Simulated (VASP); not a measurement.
# CsLiMoO4 (F-43m) in VASP: notebook, part 2 of 2

VASP 6.6.1. Earlier steps stand in the parts before.

**4. Relaxation of cell and atoms, PBEsol**

Contents of INCAR:

```
SYSTEM = CsLiMoO4
  PREC = Accurate
  ENCUT = 600
  EDIFF = 1E-6
  ISMEAR = 0
  SIGMA = 0.03
  LREAL = .False.
  LASPH = .True.
  NELM = 80
  ALGO = Normal
  ISIF = 3
  LWAVE = .False.
  LCHARG = .False.
  GGA = PS
  IBRION = 2
  NSW = 90
  EDIFFG = -0.01
  KPAR = 2
```

Contents of KPOINTS:

```
Automatic mesh
0
Gamma
  6 6 6
  0 0 0
```

Contents of POSCAR:

```
CsLiMoO4
1.0
    0.0000000000      4.1960309700      4.1960309700
    4.1960309700      0.0000000000      4.1960309700
    4.1960309700      4.1960309700      0.0000000000
Cs Li Mo O
1 1 1 4
Direct
    0.7500000000      0.7500000000      0.7500000000
    0.5000000000      0.5000000000      0.5000000000
    0.2500000000      0.2500000000      0.2500000000
    0.8863674800      0.3712108400      0.3712108400
    0.3712108400      0.3712108400      0.8863674800
    0.3712108400      0.8863674800      0.3712108400
    0.3712108400      0.3712108400      0.3712108400
```

Potentials or basis: VASP PAW PBE potentials, release 64 (Cs_sv, Li_sv, Mo_sv, O).

Started as:

```console
$ cat potpaw_PBE.64/Cs_sv/POTCAR potpaw_PBE.64/Li_sv/POTCAR potpaw_PBE.64/Mo_sv/POTCAR potpaw_PBE.64/O/POTCAR > POTCAR
$ mpirun -np 2 vasp_std > vasp.out
```

OUTCAR:

```text
SYSTEM = CsLiMoO4
   PREC = Accurate
   ENCUT = 600
   EDIFF = 1E-6
   ISMEAR = 0
   LREAL = .False.
   LASPH = .True.
   NELM = 80
   ISIF = 3
   GGA = PS
   IBRION = 2
   NSW = 90
   EDIFFG = -0.01

 ion  position               nearest neighbor table
   1  0.750  0.750  0.750-
   2  0.500  0.500  0.500-   7 1.87   5 1.87   6 1.87   4 1.87
   3  0.250  0.250  0.250-   4 1.76   5 1.76   6 1.76   7 1.76
   4  0.886  0.371  0.371-   3 1.76   2 1.87
   5  0.371  0.371  0.886-   3 1.76   2 1.87
   6  0.371  0.886  0.371-   3 1.76   2 1.87
   7  0.371  0.371  0.371-   3 1.76   2 1.87

  LATTYP: Found a face centered cubic cell.
 ALAT       =     8.3920619400
[... 190 lines left out ...]
  --------------------------------------------------------------------------------------
  -------------------------------------------------------------------------------------
  Total        0.4427462      0.4427462      0.4427462     -0.0000000     -0.0000000      0.0000000
  in kB        4.8008633      4.8008633      4.8008633     -0.0000000     -0.0000000      0.0000000
  external PRESSURE =       4.8008633 kB  Pullay stress =       0.0000000 kB
[... 110 lines left out ...]
--------------------------------------- Ionic step        4  -------------------------------------------

 number of electron      50.0000000 magnetization

 Free energy of the ion-electron system (eV)
  ---------------------------------------------------
  ext. energy  EPLUGINS =         0.00000000
  ---------------------------------------------------
  free energy    TOTEN  =       -50.80876676 eV

  energy without entropy =      -50.80876676  energy(sigma->0) =      -50.80876676

 E-fermi :  -0.6576     XC(G=0):  -7.9564

 val. band max:       -0.9825850538   @ k =   0.5000   0.0000   0.0000
 cond. band min:       3.4647205232   @ k =   0.5000   0.5000   0.0000
 fundamental gap:      4.4473055770
 Fermi energy:        -0.6575845889

 k-point     1 :       0.0000    0.0000    0.0000
  band No.  band energies     occupation
      1     -61.1000      2.00000
      2     -41.7642      2.00000
      3     -35.5066      2.00000
      4     -35.5066      2.00000
      5     -35.5066      2.00000
      6     -20.1355      2.00000
[... 551 lines left out ...]
  FREE ENERGIE OF THE ION-ELECTRON SYSTEM (eV)
  ---------------------------------------------------
  free  energy   TOTEN  =       -50.8087667559 eV

  energy  without entropy=      -50.8087667559  energy(sigma->0) =      -50.80876676

 reached required accuracy - stopping structural energy minimisation
```

CONTCAR:

```text
CsLiMoO4
   1.00000000000000
    -0.0000000000000000    4.1994388879696887    4.1994388879696887
     4.1994388879696887   -0.0000000000000000    4.1994388879696887
     4.1994388879696887    4.1994388879696887    0.0000000000000000
  Cs              Li              Mo              O
     1     1     1     4
Direct
     0.7500000000000000    0.7500000000000000    0.7500000000000000
     0.5000000000000000    0.5000000000000000    0.5000000000000000
     0.2500000000000000    0.2500000000000000    0.2500000000000000
     0.8859204241830917    0.3713598586056385    0.3713598586056385
     0.3713598586056385    0.3713598586056385    0.8859204241830917
     0.3713598586056385    0.8859204241830917    0.3713598586056385
     0.3713598586056385    0.3713598586056385    0.3713598586056385

  0.00000000E+00  0.00000000E+00  0.00000000E+00
  0.00000000E+00  0.00000000E+00  0.00000000E+00
  0.00000000E+00  0.00000000E+00  0.00000000E+00
  0.00000000E+00  0.00000000E+00  0.00000000E+00
  0.00000000E+00  0.00000000E+00  0.00000000E+00
  0.00000000E+00  0.00000000E+00  0.00000000E+00
  0.00000000E+00  0.00000000E+00  0.00000000E+00
```

It took 100 s on 2 MPI ranks of Intel Xeon Platinum 8488C (Sapphire Rapids), shared host; peak memory 0.39 GiB.

Results:

```
Free energy                            : -50.8088 eV
Relaxed volume                         : 21.16 Å³/atom
Relaxed cell                           : a = 5.939 Å, b = 5.939 Å, c = 5.939 Å, α = 60.00°, β = 60.00°, γ = 60.00°
Space group after relaxing (to 0.05 Å) : F-43m (No. 216)
Energy gained by relaxing              : 0.2 meV/atom
Ionic steps                            : 4
Pressure after relaxing                : 0.0 GPa
Largest force after relaxing           : 0.006 eV/Å
Band gap on the k mesh                 : 4.45 eV, indirect (least direct gap 4.63 eV)
```

Forces in eV/Å, atoms in the order of the input:
```
Cs   0.000  0.000  0.000
Li   0.000  0.000  0.000
Mo   0.000  0.000  0.000
O   -0.003  0.003  0.003
O    0.003  0.003 -0.003
O    0.003 -0.003  0.003
O   -0.003 -0.003 -0.003
```

The path:
```csv
step,energy change (eV),largest force (eV/Å),pressure (GPa),volume (Å³)
1,0.0000,0.1673,0.48,147.76
2,0.0077,0.4655,-1.11,149.11
3,-0.0013,0.0100,0.03,148.12
4,-0.0013,0.0060,0.02,148.12
```

Final structure:
```yaml
crystal:
  lattice:
    - [0.00000, 4.19944, 4.19944]
    - [4.19944, 0.00000, 4.19944]
    - [4.19944, 4.19944, 0.00000]
  atoms:
    - { symbol: Cs, position: [0.75000, 0.75000, 0.75000] }
    - { symbol: Li, position: [0.50000, 0.50000, 0.50000] }
    - { symbol: Mo, position: [0.25000, 0.25000, 0.25000] }
    - { symbol: O, position: [0.88592, 0.37136, 0.37136] }
    - { symbol: O, position: [0.37136, 0.37136, 0.88592] }
    - { symbol: O, position: [0.37136, 0.88592, 0.37136] }
    - { symbol: O, position: [0.37136, 0.37136, 0.37136] }
```

Levels at points of the mesh, in eV from the valence-band top:
| k point | band 22 | band 23 | band 24 | band 25 | band 26 | band 27 | band 28 | band 29 |
| --- | --- | --- | --- | --- | --- | --- | --- | --- |
| (0.00, 0.00, 0.00) | -1.26 | 0.00 | 0.00 | 0.00 | 4.63 | 4.63 | 4.68 | 6.76 |
| (0.50, 0.00, 0.00) | -0.82 | -0.48 | -0.48 | 0.00 | 4.81 | 4.81 | 5.87 | 6.59 |
| (0.50, 0.50, 0.00) | -0.50 | -0.49 | -0.35 | -0.35 | 4.45 | 5.06 | 6.05 | 6.44 |

Caveat: the cutoff is under 1.25 times the usual one of these potentials, so pressure, stress and relaxed cells hold a basis-set (Pulay) error; the PAW data sets were made with another functional, which shifts forces and pressure a little; spin-orbit coupling is left out, which moves the levels of the heavy elements. A k mesh can miss the band edges.
